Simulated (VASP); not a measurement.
# InRh (Pm-3m) in VASP: a series of runs

The runs below take InRh through single point, with r2SCAN.

Everything below comes from runs of VASP 6.6.1. Logs are shortened: lines on timing, memory, paths and dates and some standing lists are left out, and cuts for length are marked.

**1. The cell of the first run**

Symmetry: Pm-3m, No. 221, cubic system. Conventional cell: a = 3.162 Å, b = 3.162 Å, c = 3.162 Å, α = 90.00°, β = 90.00°, γ = 90.00°. In (site symmetry m-3m) has 8 Rh at 2.74 Å and 6 In at 3.16 Å within 3.6 Å. Within 3.6 Å of Rh (site symmetry m-3m) lie 8 In at 2.74 Å and 6 Rh at 3.16 Å.

**2. Single point, r2SCAN**

Contents of POSCAR:

```
InRh
1.0
    3.1623166000      0.0000000000      0.0000000000
    0.0000000000      3.1623166000      0.0000000000
    0.0000000000      0.0000000000      3.1623166000
In Rh
1 1
Direct
    0.5000000000      0.5000000000      0.5000000000
    0.0000000000      0.0000000000      0.0000000000
```

Contents of INCAR.step1:

```
PREC     = Accurate       # precision mode
ENCUT    = 580            # plane-wave cutoff, eV
ISMEAR   = -1             # smearing method
SIGMA    = 0.1            # smearing width, eV
LREAL    = F              # projectors in reciprocal space
LASPH    = T              # aspherical terms in the spheres
NELM     = 120            # most SCF steps
NBANDS   = 22             # bands
GGA      = PE             # functional
ALGO     = Normal         # electronic algorithm
EDIFF    = 1E-5           # SCF threshold, eV
LWAVE    = T              # write WAVECAR
LCHARG   = F              # write CHGCAR
GGA_COMPAT= F
```

Contents of INCAR.step2:

```
PREC     = Accurate       # precision mode
ENCUT    = 580            # plane-wave cutoff, eV
EDIFF    = 1E-6           # SCF threshold, eV
ISMEAR   = -1             # smearing method
SIGMA    = 0.1            # smearing width, eV
LREAL    = F              # projectors in reciprocal space
LASPH    = T              # aspherical terms in the spheres
NELM     = 120            # most SCF steps
ALGO     = Normal         # electronic algorithm
ISIF     = 2              # what is computed and relaxed
LWAVE    = F              # write WAVECAR
LCHARG   = T              # write CHGCAR
METAGGA  = R2SCAN         # meta-GGA
LMIXTAU  = T            
LELF     = T              # ELF
LVHAR    = T            
NBANDS   = 22             # bands
ISTART   = 1            
GGA_COMPAT= F
```

Contents of KPOINTS:

```
regular mesh
0
Gamma
  10 10 10
```

Potentials or basis: VASP PAW PBE potentials, release 64 (In_d, Rh_sv_GW).

On the command line:

```
$ cat potpaw_PBE.64/In_d/POTCAR potpaw_PBE.64/Rh_sv_GW/POTCAR > POTCAR
$ cp INCAR.step1 INCAR
$ mpirun -np 1 vasp_std > vasp.out
$ cp INCAR.step2 INCAR
$ mpirun -np 1 vasp_std > vasp.out
```

OUTCAR:

```text
PREC = Accurate
   ENCUT = 580
   EDIFF = 1E-6
   ISMEAR = -1
   LREAL = F
   LASPH = T
   NELM = 120
   ISIF = 2
   METAGGA = R2SCAN
   ISTART = 1

 ion  position               nearest neighbor table
   1  0.500  0.500  0.500-   2 2.74   2 2.74   2 2.74   2 2.74   2 2.74   2 2.74   2 2.74   2 2.74

   2  0.000  0.000  0.000-   1 2.74   1 2.74   1 2.74   1 2.74   1 2.74   1 2.74   1 2.74   1 2.74

  LATTYP: Found a simple cubic cell.
 ALAT       =     3.1623166000

  Lattice vectors:

 A1 = (   3.1623166000,   0.0000000000,   0.0000000000)
 A2 = (   0.0000000000,   3.1623166000,   0.0000000000)
 A3 = (   0.0000000000,   0.0000000000,   3.1623166000)

Analysis of symmetry for initial positions (statically):
=====================================================================
 Subroutine PRICEL returns:
 Original cell was already a primitive cell.

 Routine SETGRP: Setting up the symmetry group for a
 simple cubic supercell.

 Subroutine GETGRP returns: Found 48 space group operations
[... 9 lines left out ...]

 Routine SETGRP: Setting up the symmetry group for a
 simple cubic supercell.

 Subroutine GETGRP returns: Found 48 space group operations
[... 11 lines left out ...]
                                     Primitive cell

  volume of cell :      31.6239

  direct lattice vectors                    reciprocal lattice vectors
     3.162316600  0.000000000  0.000000000     0.316223872  0.000000000  0.000000000
     0.000000000  3.162316600  0.000000000     0.000000000  0.316223872  0.000000000
     0.000000000  0.000000000  3.162316600     0.000000000  0.000000000  0.316223872

  length of vectors
     3.162316600  3.162316600  3.162316600     0.316223872  0.316223872  0.316223872

  position of ions in fractional coordinates (direct lattice)
     0.500000000  0.500000000  0.500000000
     0.000000000  0.000000000  0.000000000

  ion indices of the primitive-cell ions
   primitive index   ion index
                 1           1
                 2           2

----------------------------------------------------------------------------------------

 KPOINTS: regular mesh

Automatic generation of k-mesh.
 Grid dimensions read from file:
 generate k-points for:   10   10   10

 Generating k-lattice:

  Cartesian coordinates                     Fractional coordinates (reciprocal lattice)
     0.031622387  0.000000000  0.000000000     0.100000000  0.000000000  0.000000000
     0.000000000  0.031622387  0.000000000     0.000000000  0.100000000  0.000000000
     0.000000000  0.000000000  0.031622387     0.000000000  0.000000000  0.100000000

  Length of vectors
     0.031622387  0.031622387  0.031622387

  Shift w.r.t. Gamma in fractional coordinates (k-lattice)
     0.000000000  0.000000000  0.000000000

 Subroutine IBZKPT returns following result:
 ===========================================

 Found     56 irreducible k-points:

 Following reciprocal coordinates:
            Coordinates               Weight
  0.000000  0.000000  0.000000      1.000000
  0.100000  0.000000  0.000000      6.000000
  0.200000  0.000000  0.000000      6.000000
  0.300000  0.000000  0.000000      6.000000
  0.400000  0.000000  0.000000      6.000000
  0.500000  0.000000  0.000000      3.000000
[... 16 lines left out ...]
  0.200000  0.100000  0.100000     24.000000
  0.300000  0.100000  0.100000     24.000000
 [... further k-points ...]
   k-points           NKPTS =     56   k-points in BZ     NKDIM =     56   number of bands    NBANDS=     22
   number of dos      NEDOS =    301   number of ions     NIONS =      2
   total plane-waves  NPLWV =  21952
   dimension x,y,z NGX =    28 NGY =   28 NGZ =   28
   dimension x,y,z NGXF=    56 NGYF=   56 NGZF=   56
   ions per type =               1   1
   NGX,Y,Z   is equivalent  to a cutoff of  14.72, 14.72, 14.72 a.u.
   NGXF,Y,Z  is equivalent  to a cutoff of  29.44, 29.44, 29.44 a.u.
 SYSTEM =  unknown system
   PREC   = accura    normal or accurate (medium, high low for compatibility)
   ISTART =      1    job   : 0-new  1-cont  2-samecut
   ICHARG =      0    charge: 1-file 2-atom 10-const
   ISPIN  =      1    spin polarized calculation?
   LNONCOLLINEAR =      F non collinear calculations
   LSORBIT =      F    spin-orbit coupling
   LASPH  =      T    aspherical Exc in radial PAW
   ENCUT  =  580.0 eV  42.63 Ry    6.53 a.u.   6.21  6.21  6.21*2*pi/ulx,y,z
   NELM   =    120;   NELMIN=  2; NELMDL=  0     # of ELM steps
   EDIFF  = 0.1E-05   stopping-criterion for ELM
   LREAL  =      F    real-space projection
   EDIFFG = 0.1E-04   stopping-criterion for IOM
   NSW    =      0    number of steps for IOM
   IBRION =     -1    ionic relax: 0-MD 1-quasi-New 2-CG
   NFREE  =      0    steps in history (QN), initial steepest desc. (CG)
   ISIF   =      2    stress and relaxation
   ISYM   =      2    0-nonsym 1-usesym 2-fastsym
   POTIM  = 0.5000    time-step for ionic-motion
   TEBEG  =    0.0;   TEEND  =   0.0 temperature during run
   PSTRESS=    0.0 pullay stress
   NELECT =      30.0000    total number of electrons
   NUPDOWN=      -1.0000    fix difference up-down
   EMIN   =  10.00;   EMAX   =-10.00  energy-range for DOS
   EFERMI =   0.00;   METHOD = LEGACY
   ISMEAR =    -1;   SIGMA  =   0.10  broadening in eV -4-tet -1-fermi 0-gaus
   EFERMI_NEDOS =   21; number of points for ismear=-14 and -15
   IALGO  =     38    algorithm
   IMIX   =      4    mixing-type and parameters
     AMIX     =   0.40;   BMIX     =  1.00
     AMIX_MAG =   1.60;   BMIX_MAG =  1.00
  volume/ion in A,a.u.               =      15.81       106.70
  Fermi-wavevector in a.u.,A,eV,Ry     =   1.608582  3.039779 35.205570  2.587536
  Thomas-Fermi vector in A             =   2.704429
   LORBIT       =      0    0 simple, 1 ext, 2 COOP (PROOUT), +10 PAW based schemes
   METAGGA = R2SCAN    functional components
   LHFCALC =     F    Hartree Fock is set to
   AEXX    =    0.0000 exact exchange contribution
   IVDW    =     0    specifies the selected vdW correction
   LEPSILON=     F    determine dielectric tensor
   LRPA    =     F    only Hartree local field effects (RPA)
 non-spin polarized calculation
  energy-cutoff  :      580.00
  volume of cell :       31.62
 maximum number of plane-waves:      1024
 NGX is ok and might be reduce to    28
   NGX = 13   NGY = 13   NGZ = 13

 number of electron      30.0000008 magnetization

 Free energy of the ion-electron system (eV)
  ---------------------------------------------------
  ext. energy  EPLUGINS =         0.00000000
  ---------------------------------------------------
  free energy    TOTEN  =       -46.83696805 eV

  energy without entropy =      -46.80418838  energy(sigma->0) =      -46.82057821

 E-fermi :  11.6386     XC(G=0): -14.1306

 val. band max:       11.6115473060   @ k =   0.4000   0.4000   0.0000
 cond. band min:      11.6448155460   @ k =   0.5000   0.4000   0.2000
 fundamental gap:      0.0332682400
 Fermi energy:        11.6386133930

 k-point     1 :       0.0000    0.0000    0.0000
  band No.  band energies     occupation
      1     -68.9300      2.00000
      2     -36.0507      2.00000
      3     -36.0507      2.00000
      4     -36.0507      2.00000
      5      -4.0983      2.00000
      6      -4.0983      2.00000
[... 14 lines left out ...]
     21      23.9902      0.00000
     22      28.4075      0.00000

 k-point     2 :       0.1000    0.0000    0.0000
  band No.  band energies     occupation
      1     -68.9295      2.00000
      2     -36.0584      2.00000
      3     -36.0499      2.00000
      4     -36.0499      2.00000
      5      -4.0891      2.00000
      6      -4.0515      2.00000
[... 14 lines left out ...]
     21      25.2539      0.00000
     22      28.3014      0.00000

 k-point     3 :       0.2000    0.0000    0.0000
  band No.  band energies     occupation
      1     -68.9283      2.00000
      2     -36.0796      2.00000
      3     -36.0483      2.00000
      4     -36.0483      2.00000
      5      -4.0650      2.00000
      6      -3.9294      2.00000
[... 14 lines left out ...]
     21      28.0862      0.00000
     22      28.1150      0.00000

 k-point     4 :       0.3000    0.0000    0.0000
  band No.  band energies     occupation
      1     -68.9267      2.00000
      2     -36.1061      2.00000
      3     -36.0463      2.00000
      4     -36.0463      2.00000
      5      -4.0350      2.00000
      6      -3.7793      2.00000
[... 14 lines left out ...]
     21      27.7380      0.00000
     22      27.7602      0.00000

 k-point     5 :       0.4000    0.0000    0.0000
  band No.  band energies     occupation
      1     -68.9254      2.00000
      2     -36.1272      2.00000
      3     -36.0450      2.00000
      4     -36.0450      2.00000
      5      -4.0106      2.00000
      6      -3.6586      2.00000
[... 14 lines left out ...]
     21      25.8465      0.00000
     22      25.8516      0.00000

 k-point     6 :       0.5000    0.0000    0.0000
  band No.  band energies     occupation
      1     -68.9249      2.00000
      2     -36.1355      2.00000
      3     -36.0446      2.00000
      4     -36.0446      2.00000
      5      -4.0012      2.00000
      6      -3.6603      2.00000
[... 14 lines left out ...]
     21      24.0048      0.00000
     22      24.1815      0.00000

 k-point     7 :       0.1000    0.1000    0.0000
  band No.  band energies     occupation
      1     -68.9290      2.00000
      2     -36.0582      2.00000
      3     -36.0575      2.00000
      4     -36.0493      2.00000
      5      -4.0623      2.00000
      6      -4.0229      2.00000
[... 324 lines left out ...]
      6      -3.8472      2.00000
[... 14 lines left out ...]
     21      24.1625      0.00000
     22      27.3154      0.00000

 k-point    21 :       0.5000    0.5000    0.0000
  band No.  band energies     occupation
      1     -68.9201      2.00000
      2     -36.1249      2.00000
      3     -36.1249      2.00000
      4     -36.0370      2.00000
      5      -4.0290      2.00000
      6      -3.8413      2.00000
[... 14 lines left out ...]
     21      23.8556      0.00000
     22      27.9937      0.00000

 k-point    22 :       0.1000    0.1000    0.1000
  band No.  band energies     occupation
      1     -68.9286      2.00000
      2     -36.0579      2.00000
      3     -36.0569      2.00000
      4     -36.0569      2.00000
      5      -4.0150      2.00000
      6      -4.0150      2.00000
[... 14 lines left out ...]
     21      25.9836      0.00000
     22      28.1112      0.00000

 k-point    23 :       0.2000    0.1000    0.1000
  band No.  band energies     occupation
      1     -68.9273      2.00000
      2     -36.0784      2.00000
      3     -36.0558      2.00000
      4     -36.0554      2.00000
      5      -3.9944      2.00000
      6      -3.8916      2.00000
[... 14 lines left out ...]
     21      27.2351      0.00000
     22      27.4225      0.00000

 k-point    24 :       0.3000    0.1000    0.1000
  band No.  band energies     occupation
      1     -68.9258      2.00000
      2     -36.1045      2.00000
      3     -36.0538      2.00000
      4     -36.0535      2.00000
      5      -3.9687      2.00000
      6      -3.7398      2.00000
[... 14 lines left out ...]
     21      25.7546      0.00000
     22      26.7444      0.00000

 [... further k-points ...]
[... 5 lines left out ...]
  --------------------------------------------------------------------------------------
  -------------------------------------------------------------------------------------
  Total        1.5096156      1.5096156      1.5096156     -0.0000000      0.0000000     -0.0000000
  in kB       76.4822960     76.4822960     76.4822960     -0.0000000      0.0000000     -0.0000000
  external PRESSURE =      76.4822960 kB  Pullay stress =       0.0000000 kB

 VOLUME and BASIS-vectors are now :
 -----------------------------------------------------------------------------
  energy-cutoff  :      580.00
  volume of cell :       31.62
      direct lattice vectors                 reciprocal lattice vectors
     3.162316600  0.000000000  0.000000000     0.316223872  0.000000000  0.000000000
     0.000000000  3.162316600  0.000000000     0.000000000  0.316223872  0.000000000
     0.000000000  0.000000000  3.162316600     0.000000000  0.000000000  0.316223872

 POSITION                                       TOTAL-FORCE (eV/Angst)
 -----------------------------------------------------------------------------------
      1.58116      1.58116      1.58116         0.000000      0.000000      0.000000
      0.00000      0.00000      0.00000         0.000000      0.000000      0.000000
 -----------------------------------------------------------------------------------
    total drift:                               -0.000000      0.000000      0.000000

  FREE ENERGIE OF THE ION-ELECTRON SYSTEM (eV)
  ---------------------------------------------------
  free  energy   TOTEN  =       -46.8369680467 eV

  energy  without entropy=      -46.8041883758  energy(sigma->0) =      -46.82057821
```

Wall time 1.8 min (1 thread of Intel Xeon Platinum 8488C (Sapphire Rapids), shared host); peak memory 0.21 GiB.

Results:

* Free energy: -46.8370 eV
* Pressure: 7.6 GPa
* Band gap on the k mesh: zero (band 15 reaches 13.41 eV, above the bottom of band 16 at 11.06 eV)

Levels at points of the mesh, in eV from the Fermi level:
```csv
k point,band 12,band 13,band 14,band 15,band 16,band 17,band 18,band 19
"(0.00, 0.00, 0.00)",-3.74,-1.42,-1.42,-1.42,4.99,4.99,4.99,12.23
"(0.50, 0.00, 0.00)",-3.76,-2.93,-2.93,-1.55,0.06,10.54,11.74,11.74
"(0.50, 0.50, 0.00)",-2.56,-2.56,-2.03,-2.03,-0.58,3.34,4.00,10.91
"(0.50, 0.50, 0.50)",-5.27,-0.52,-0.52,0.80,4.50,4.50,4.50,6.09
```

Caveat: the PAW data sets were made with another functional, which shifts forces and pressure a little; spin-orbit coupling is left out, which moves the levels of the heavy elements.

**3. Single point, r2SCAN**

This run uses another cell than the first one, of 17.46 Å³/atom, 1.104 times its volume.

Contents of POSCAR:

```
InRh
1.0
    3.2685130700      0.0000000000      0.0000000000
    0.0000000000      3.2685130700      0.0000000000
    0.0000000000      0.0000000000      3.2685130700
In Rh
1 1
Direct
    0.5000000000      0.5000000000      0.5000000000
    0.0000000000      0.0000000000      0.0000000000
```

Contents of INCAR.step1:

```
SYSTEM = InRh
PREC = Accurate ; ENCUT = 580
ISMEAR = -1 ; SIGMA = 0.1
LREAL = .FALSE. ; LASPH = .TRUE.
NELM = 120 ; NBANDS = 22
GGA = PE ; ALGO = Normal
EDIFF = 1E-5 ; LWAVE = .TRUE.
LCHARG = .FALSE. ; GGA_COMPAT = .FALSE.
```

Contents of INCAR.step2:

```
SYSTEM = InRh
PREC = Accurate ; ENCUT = 580
EDIFF = 1E-6 ; ISMEAR = -1
SIGMA = 0.1 ; LREAL = .FALSE.
LASPH = .TRUE. ; NELM = 120
ALGO = Normal ; ISIF = 2
LWAVE = .FALSE. ; LCHARG = .FALSE.
METAGGA = R2SCAN ; LMIXTAU = .TRUE.
NBANDS = 22 ; ISTART = 1
GGA_COMPAT = .FALSE.
```

Contents of KPOINTS:

```
Automatic mesh
0
G
  10 10 10
  0 0 0
```

Potentials or basis: VASP PAW PBE potentials, release 64 (In_d, Rh_sv_GW).

On the command line:

```
$ cat potpaw_PBE.64/In_d/POTCAR potpaw_PBE.64/Rh_sv_GW/POTCAR > POTCAR
$ cp INCAR.step1 INCAR
$ mpirun -np 1 vasp_std > vasp.out
$ cp INCAR.step2 INCAR
$ mpirun -np 1 vasp_std > vasp.out
```

Wall time 2.2 min (1 thread of AMD EPYC 9R45 (Zen 5), shared host); peak memory 0.19 GiB.

Results (log left out):

* Free energy: -46.8234 eV
* Pressure: -8.8 GPa
* Band gap on the k mesh: zero (band 15 reaches 11.53 eV, above the bottom of band 16 at 9.55 eV)

Levels at points of the mesh, in eV from the Fermi level:
| k point | band 11 | band 12 | band 13 | band 14 | band 15 | band 16 | band 17 | band 18 | band 19 | band 20 |
| --- | --- | --- | --- | --- | --- | --- | --- | --- | --- | --- |
| (0.00, 0.00, 0.00) | -3.22 | -3.22 | -1.24 | -1.24 | -1.24 | 4.77 | 4.77 | 4.77 | 10.77 | 11.56 |
| (0.50, 0.00, 0.00) | -5.99 | -3.17 | -2.51 | -2.51 | -1.32 | 0.05 | 10.20 | 10.72 | 10.72 | 11.64 |
| (0.50, 0.50, 0.00) | -2.88 | -2.20 | -2.20 | -1.79 | -1.79 | -0.50 | 2.72 | 3.53 | 10.16 | 12.00 |
| (0.50, 0.50, 0.50) | -4.58 | -4.58 | -0.44 | -0.44 | 0.35 | 4.29 | 4.29 | 4.29 | 5.56 | 5.56 |

Caveat: the PAW data sets were made with another functional, which shifts forces and pressure a little; spin-orbit coupling is left out, which moves the levels of the heavy elements.
